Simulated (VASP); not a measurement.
# Ca7Zn8RhF32 (a cell with a defect) (Rh_Ca) in VASP: a series of runs, part 2 of 2

VASP 6.6.1.

**3. Single point, LDA, collinear spin, ferromagnetic start**

INCAR

```
SYSTEM = Ca7Zn8RhF32
PREC = Accurate ; ENCUT = 520
EDIFF = 1E-7 ; ISMEAR = -1
SIGMA = 0.01 ; LREAL = Auto
LASPH = .True. ; NELM = 150
ALGO = Normal ; ISIF = 2
LWAVE = .False. ; LCHARG = .True.
ISPIN = 2 ; MAGMOM = 0 0 0 0 0 0 0 2 0 0 0 0 0 0 0 0 0 0 0 0 0 0 0 0 0 0 0 0 0 0 0 0 0 0 0 0 0 0 0 0 0 0 0 0 0 0 0 0
LORBIT = 11 ; NUPDOWN = 2.0
LMAXMIX = 4 ; GGA = CA
LELF = .True. ; LVHAR = .True.
NELECT = 406.0 ; NBANDS = 236
```

KPOINTS

```
regular mesh
0
Gamma
  1 1 1
  0 0 0
```

POSCAR

```
Ca7Zn8RhF32
1.0
    5.1545905300      5.1545905300      0.0000000000
   -5.1545905300      5.1545905300      0.0000000000
    0.0000000000      0.0000000000     10.7402745500
Ca Rh Zn F
7 1 8 32
Direct
    0.2534390300      0.2442889100      0.2571310200
    0.2396647900      0.7445265700      0.7505117200
    0.7360888400      0.2482138400      0.7454274600
    0.7508252700      0.7541942300      0.2485957900
   -0.0022031400     -0.0056110300      0.0043234900
   -0.0087664500      0.5046460100      0.5021872300
    0.4971418300      0.4933419400     -0.0053174000
    0.5252039700      0.0145162600      0.5049762300
    0.2258095500      0.2203089100      0.7354773100
    0.2572926800      0.7565504900      0.2582294400
    0.7468095900      0.2566057700      0.2487203200
    0.7302299400      0.7494175500      0.7377969300
   -0.0015437300      0.0033669300      0.4888731900
    0.0005456800      0.4853400400      0.0025140700
    0.4835361000     -0.0081213800     -0.0025884800
    0.4865303200      0.5024370600      0.4925253600
    0.4596174500      0.2401554000      0.6513914800
    0.4673521900      0.7153881800      0.1551645500
    0.9754696000      0.2285515500      0.1523983100
    0.9624985600      0.7083871000      0.6633615200
    0.0582333500      0.2392390500      0.4212690300
    0.0547479200      0.7123442500      0.9193514000
    0.5556825200      0.2135495500      0.9152914400
    0.5356096700      0.7253810500      0.3988530900
    0.4972884200      0.2667714100      0.3994543900
    0.4714306300      0.7695869800      0.9014866900
    0.9553214200      0.2690615000      0.9080001700
    0.9721860900      0.7685912600      0.4132219400
    0.0049413000      0.3232975500      0.6698317400
    0.0322190800      0.7804369800      0.1644687900
    0.5260842600      0.2856838500      0.1580502100
    0.5081194800      0.7757171500      0.6478224900
    0.2262639600      0.4514506800      0.0895169400
    0.1496835900      1.0131108700      0.6445503700
    0.7084719500      0.4743168600      0.5852708800
    0.7143259400      0.9610559700      0.0847501500
    0.2901802500      0.4494897000      0.8317837500
    0.2511902700      0.9672253300      0.3704992100
    0.7994844300      0.4776131600      0.3344447000
    0.7996512900      0.9616173800      0.8340640100
    0.2454637700      0.0314589600      0.8709249100
    0.2324513500      0.5256686500      0.3422832400
    0.8066769800      0.0330852800      0.3219375300
    0.7091764100      0.5289049800      0.8356866900
    0.2815580300      0.0158666300      0.1120492900
    0.2678722000      0.5496296000      0.5829255100
    0.7644507800      0.0322783700      0.5860735700
    0.7755613700      0.5393071800      0.0864084300
```

Potentials or basis: VASP PAW LDA potentials, release 64 (Ca_sv, Rh_pv, Zn, F).

The run is started by

```
cat potpaw_LDA.64/Ca_sv/POTCAR potpaw_LDA.64/Rh_pv/POTCAR potpaw_LDA.64/Zn/POTCAR potpaw_LDA.64/F/POTCAR > POTCAR
mpirun -np 1 vasp_gam > vasp.out
```

OUTCAR:

```text
SYSTEM = Ca7Zn8RhF32
   PREC = Accurate
   ENCUT = 520
   EDIFF = 1E-7
   ISMEAR = -1
   LREAL = Auto
   LASPH = .True.
   NELM = 150
   ISIF = 2
   ISPIN = 2
   LORBIT = 11
   NUPDOWN = 2.0
   GGA = CA
   NELECT = 406.0

 ion  position               nearest neighbor table
   1  0.253  0.244  0.257-  42 2.25  21 2.27  31 2.27  45 2.29  19 2.32  25 2.35  33 2.36  38 2.36

   2  0.240  0.745  0.751-  20 2.24  32 2.26  22 2.27  46 2.30  26 2.35  37 2.35  34 2.36  41 2.46

   3  0.736  0.248  0.745-  29 2.19  17 2.26  23 2.26  44 2.27  47 2.33  40 2.34  27 2.37  35 2.39
[... 5 lines left out ...]
   6  0.991  0.505  0.502-  28 2.15  21 2.18  46 2.22  29 2.24  35 2.26  39 2.29  20 2.29  42 2.46

   7  0.497  0.493  0.995-  33 2.24  23 2.25  26 2.26  48 2.28  44 2.32  31 2.33  37 2.33  18 2.37

   8  0.525  0.015  0.505-  47 1.95  25 2.17  32 2.32  17 2.33  24 2.40  38 2.49
   9  0.226  0.220  0.735-  34 1.88  29 1.91  17 1.93  41 2.01  37 2.02
  10  0.257  0.757  0.258-  18 1.91  42 1.92  30 1.93  38 1.95  45 2.46
  11  0.747  0.257  0.249-  43 1.86  31 1.89  39 1.89  19 1.97  25 2.44
  12  0.730  0.749  0.738-  32 1.90  20 1.90  44 1.93  40 1.93
  13  0.998  0.003  0.489-  28 1.90  21 1.92  34 2.00  47 2.01  38 2.25  43 2.28
  14  0.001  0.485  0.003-  27 1.90  33 1.91  48 1.91  22 1.92  19 2.48
  15  0.484  0.992  0.997-  23 1.91  26 1.92  45 1.93  36 1.94  41 2.22
  16  0.487  0.502  0.493-  46 1.90  35 1.91  24 1.94  25 1.99  42 2.46
  17  0.460  0.240  0.651-   9 1.93   3 2.26   8 2.33
  18  0.467  0.715  0.155-  10 1.91   4 2.31   7 2.37
  19  0.975  0.229  0.152-  11 1.97   1 2.32   5 2.34  14 2.48
  20  0.962  0.708  0.663-  12 1.90   2 2.24   6 2.29
  21  0.058  0.239  0.421-  13 1.92   6 2.18   1 2.27
  22  0.055  0.712  0.919-  14 1.92   2 2.27   5 2.29
  23  0.556  0.214  0.915-  15 1.91   7 2.25   3 2.26
  24  0.536  0.725  0.399-  16 1.94   4 2.26   8 2.40
  25  0.497  0.267  0.399-  16 1.99   8 2.17   1 2.35  11 2.44
  26  0.471  0.770  0.901-  15 1.92   7 2.26   2 2.35
  27  0.955  0.269  0.908-  14 1.90   5 2.27   3 2.37
  28  0.972  0.769  0.413-  13 1.90   6 2.15   4 2.40
  29  0.005  0.323  0.670-   9 1.91   3 2.19   6 2.24
  30  0.032  0.780  0.164-  10 1.93   4 2.25   5 2.34
[... 4 lines left out ...]
  35  0.708  0.474  0.585-  16 1.91   6 2.26   3 2.39
  36  0.714  0.961  0.085-  15 1.94   5 2.25   4 2.33
  37  0.290  0.449  0.832-   9 2.02   7 2.33   2 2.35
[... 512 lines left out ...]
      3     -40.7828      1.00000
      4     -36.7683      1.00000
      5     -36.7594      1.00000
      6     -36.7183      1.00000
[... 207 lines left out ...]
    214       7.6535      0.00000
    215       7.7035      0.00000
 [bands above 215 left out]

------------------------ aborting loop because EDIFF is reached ----------------------------------------

  FORCE on cell =-STRESS in cart. coord.  units (eV):
  Direction    XX          YY          ZZ          XY          YZ          ZX
  --------------------------------------------------------------------------------------
  -------------------------------------------------------------------------------------
  Total       11.6405079     13.1120388      7.3284502      0.9722777     -0.2898813      0.4107861
  in kB       32.6774976     36.8084123     20.5725913      2.7293999     -0.8137612      1.1531680
  external PRESSURE =      30.0195004 kB  Pullay stress =       0.0000000 kB

 VOLUME and BASIS-vectors are now :
 -----------------------------------------------------------------------------
  energy-cutoff  :      520.00
  volume of cell :      570.73
      direct lattice vectors                 reciprocal lattice vectors
     5.154590530  5.154590530  0.000000000     0.097000915  0.097000915  0.000000000
    -5.154590530  5.154590530  0.000000000    -0.097000915  0.097000915  0.000000000
     0.000000000  0.000000000 10.740274550     0.000000000  0.000000000  0.093107490

 POSITION                                       TOTAL-FORCE (eV/Angst)
 -----------------------------------------------------------------------------------
      0.04717      2.56558      2.76166        -0.001702     -0.019601     -0.016505
     -2.60236      5.07310      8.06070         0.165019     -0.004606      0.034540
      2.51480      5.07368      8.00610        -0.010338     -0.046025      0.111251
     -0.01737      7.75776      2.66999        -0.041557     -0.081117     -0.034591
      0.01757     10.26890      0.04644        -0.026900     -0.016737     -0.041494
      2.50816      7.71065      5.39363         0.012450     -0.038805      0.097130
[... 40 lines left out ...]
      3.77405      4.10681      6.29459         1.853620      2.090648      1.161880
      1.21779      6.77761      0.92805        -0.056498     -0.014932      0.067299
 -----------------------------------------------------------------------------------
    total drift:                               -0.003448     -0.007413      0.012844

  FREE ENERGIE OF THE ION-ELECTRON SYSTEM (eV)
  ---------------------------------------------------
  free  energy   TOTEN  =      -251.7497484432 eV

  energy  without entropy=     -251.7497484432  energy(sigma->0) =     -251.74974844

 total charge

# of ion       s       p       d       tot
------------------------------------------
    1        2.025   5.874   0.264   8.163
    2        2.024   5.871   0.257   8.152
    3        2.026   5.877   0.271   8.175
    4        2.026   5.879   0.276   8.181
    5        2.024   5.873   0.258   8.155
    6        2.032   5.891   0.310   8.233
[... 40 lines left out ...]
   47        1.726   4.362   0.000   6.088
   48        1.725   4.364   0.000   6.090
--------------------------------------------------
tot         72.676 190.281  88.824 351.781

 magnetization (x)

# of ion       s       p       d       tot
------------------------------------------
    1       -0.000   0.000   0.001   0.001
    2       -0.000   0.000   0.001   0.001
    3       -0.000   0.000   0.000   0.000
    4       -0.000   0.000  -0.000  -0.000
    5       -0.000   0.000  -0.000  -0.000
    6       -0.000   0.000   0.000  -0.000
[... 40 lines left out ...]
   47        0.004   0.044   0.000   0.048
   48       -0.000  -0.000   0.000  -0.000
--------------------------------------------------
tot          0.019   0.211   1.703   1.933
```

OSZICAR:

```text
N       E                     dE             d eps       ncg     rms          rms(c)
DAV:   1     0.902034033130E+04    0.90203E+04   -0.20559E+05   944   0.239E+03
DAV:   2     0.176387599326E+04   -0.72565E+04   -0.70069E+04   952   0.749E+02
DAV:   3    -0.602381611780E+02   -0.18241E+04   -0.17193E+04  1036   0.329E+02
[... 14 lines left out ...]
DAV:  18    -0.251749748914E+03    0.23677E-05   -0.28165E-05  1528   0.459E-02    0.801E-03
DAV:  19    -0.251749749423E+03   -0.50884E-06   -0.16027E-05  1376   0.298E-02    0.881E-03
DAV:  20    -0.251749748412E+03    0.10105E-05   -0.63656E-06  1416   0.141E-02    0.366E-03
DAV:  21    -0.251749748539E+03   -0.12633E-06   -0.41210E-06  1088   0.693E-03    0.219E-03
DAV:  22    -0.251749748443E+03    0.95497E-07   -0.12279E-07   656   0.742E-03
   1 F= -.25174975E+03 E0= -.25174975E+03  d E =-.176073E-11  mag=     2.0000
```

Run time: 7.7 min. Hardware: 1 thread of Intel Xeon Platinum 8375C at 2.90GHz (Ice Lake), shared host; peak memory 0.51 GiB.

Results:

| Property | Result |
| --- | --- |
| Free energy | -251.7497 eV |
| Largest force | 3.264 eV/Å |
| Net moment | 2.00 μB per cell |
| Site moments | Ca +0.00, -0.00; Rh +1.72; Zn +0.00, -0.00; F +0.04, -0.00, +0.00, +0.03, +0.02, +0.05 μB |
| Valence electrons inside the program's atomic spheres | Ca 8.16, 8.15, 8.18, 8.23, 8.17; Rh 13.58; Zn 10.80, 10.75, 10.81, 10.79, 10.71, 10.78, 10.77, 10.74; F 6.07, 6.09, 6.10, 6.11, 6.06, 6.08 |

Forces on the atoms (eV/Å):
```
Ca  -0.002 -0.020 -0.017
Ca   0.165 -0.005  0.035
Ca  -0.010 -0.046  0.111
Ca  -0.042 -0.081 -0.035
Ca  -0.027 -0.017 -0.041
Ca   0.012 -0.039  0.097
Ca   0.000  0.011 -0.070
Rh  -1.436 -2.747 -1.023
Zn  -0.391  1.229  0.881
Zn  -0.167  0.191  0.189
Zn  -0.073  0.043 -0.121
Zn  -0.026 -0.040  0.175
Zn   0.015  0.000  0.030
Zn   0.031 -0.027 -0.018
Zn  -0.009  0.057 -0.079
Zn   0.026 -0.063 -0.015
F   -0.025  0.033  0.024
F    0.154 -0.003 -0.059
F    0.022  0.012 -0.014
F    0.076  0.126 -0.093
F    0.010 -0.067  0.042
F   -0.085  0.039 -0.044
F   -0.028  0.025 -0.027
F    0.036 -0.023 -0.144
F   -0.634  0.481 -0.425
F   -0.023 -0.042 -0.059
F    0.083 -0.026 -0.036
F   -0.220 -0.055 -0.052
F   -0.171  0.031 -0.094
F    0.007 -0.034 -0.053
F    0.023  0.013 -0.038
F    0.033  0.244  0.150
F    0.024  0.044  0.061
F    0.662 -1.061 -0.847
F    0.077  0.024  0.017
F    0.076 -0.017  0.112
F   -0.109 -0.061  0.018
F    0.164  0.168 -0.227
F    0.001 -0.019  0.026
F   -0.042 -0.003 -0.035
F   -0.084 -0.107 -0.118
F    0.058 -0.027  0.024
F    0.136 -0.140  0.319
F    0.133 -0.026  0.051
F   -0.157  0.031  0.084
F   -0.064 -0.083  0.104
F    1.854  2.091  1.162
F   -0.056 -0.015  0.067
```

Caveat: the k points lie up to 0.86 Å⁻¹ apart; the cell carries a net charge on a neutralising background, which shifts energy and pressure; the cell is charged against a uniform background, so pressure and absolute levels hang on convention; the total moment is fixed, so each spin has its own Fermi level.
